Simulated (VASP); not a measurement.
Write the native input for VASP 6.6.1 that does the following.

- Task: single point
- Functional: PBEsol
- Potentials or basis: VASP PAW PBE potentials, release 64 (Mo_sv, Pt)
- Cutoff: 520 eV
- k mesh: 8 × 8 × 5
- Occupations: methfessel-paxton, width 0.1 eV
- Spin: no spin polarisation
- Dipole correction: no
- Further INCAR settings: ALGO = Normal; EDIFF = 1e-07; NBANDS = 19

The structure of MoPt lies in POSCAR:

```
MoPt
1.0
    2.7629172658     -0.0000002827      0.0000000000
   -1.3814583881      2.3927566821      0.0000000000
    0.0000000000      0.0000000000      4.5262289851
Mo Pt
1 1
Direct
    0.6666666667      0.3333333333      0.0000000000
    0.3333333333      0.6666666667      0.5000000000
```

The input as run:

INCAR

```
SYSTEM = MoPt
PREC = Accurate
ENCUT = 520
EDIFF = 1E-7
ISMEAR = 1
SIGMA = 0.1
LREAL = .False.
LASPH = .True.
NELM = 60
ALGO = Normal
ISIF = 2
LWAVE = .False.
LCHARG = .False.
GGA = PS
NBANDS = 19
```

KPOINTS

```
Automatic mesh
0
Gamma
  8 8 5
  0 0 0
```

Potentials or basis: VASP PAW PBE potentials, release 64 (Mo_sv, Pt).

The run is started by

```sh
$ cat potpaw_PBE.64/Mo_sv/POTCAR potpaw_PBE.64/Pt/POTCAR > POTCAR
$ mpirun -np 1 vasp_std > vasp.out
```

Results of the run:

```
Pressure               : 0.0 GPa
Band gap on the k mesh : zero (band 12 reaches 13.33 eV, above the bottom of band 13 at 11.22 eV)
```

Caveat: the PAW data sets were made with another functional, which shifts forces and pressure a little; spin-orbit coupling is left out, which moves the levels of the heavy elements.

Run time: 9.4 s on 1 thread of Intel Xeon 6975P-C, with other jobs on the host, peak memory 0.17 GiB.
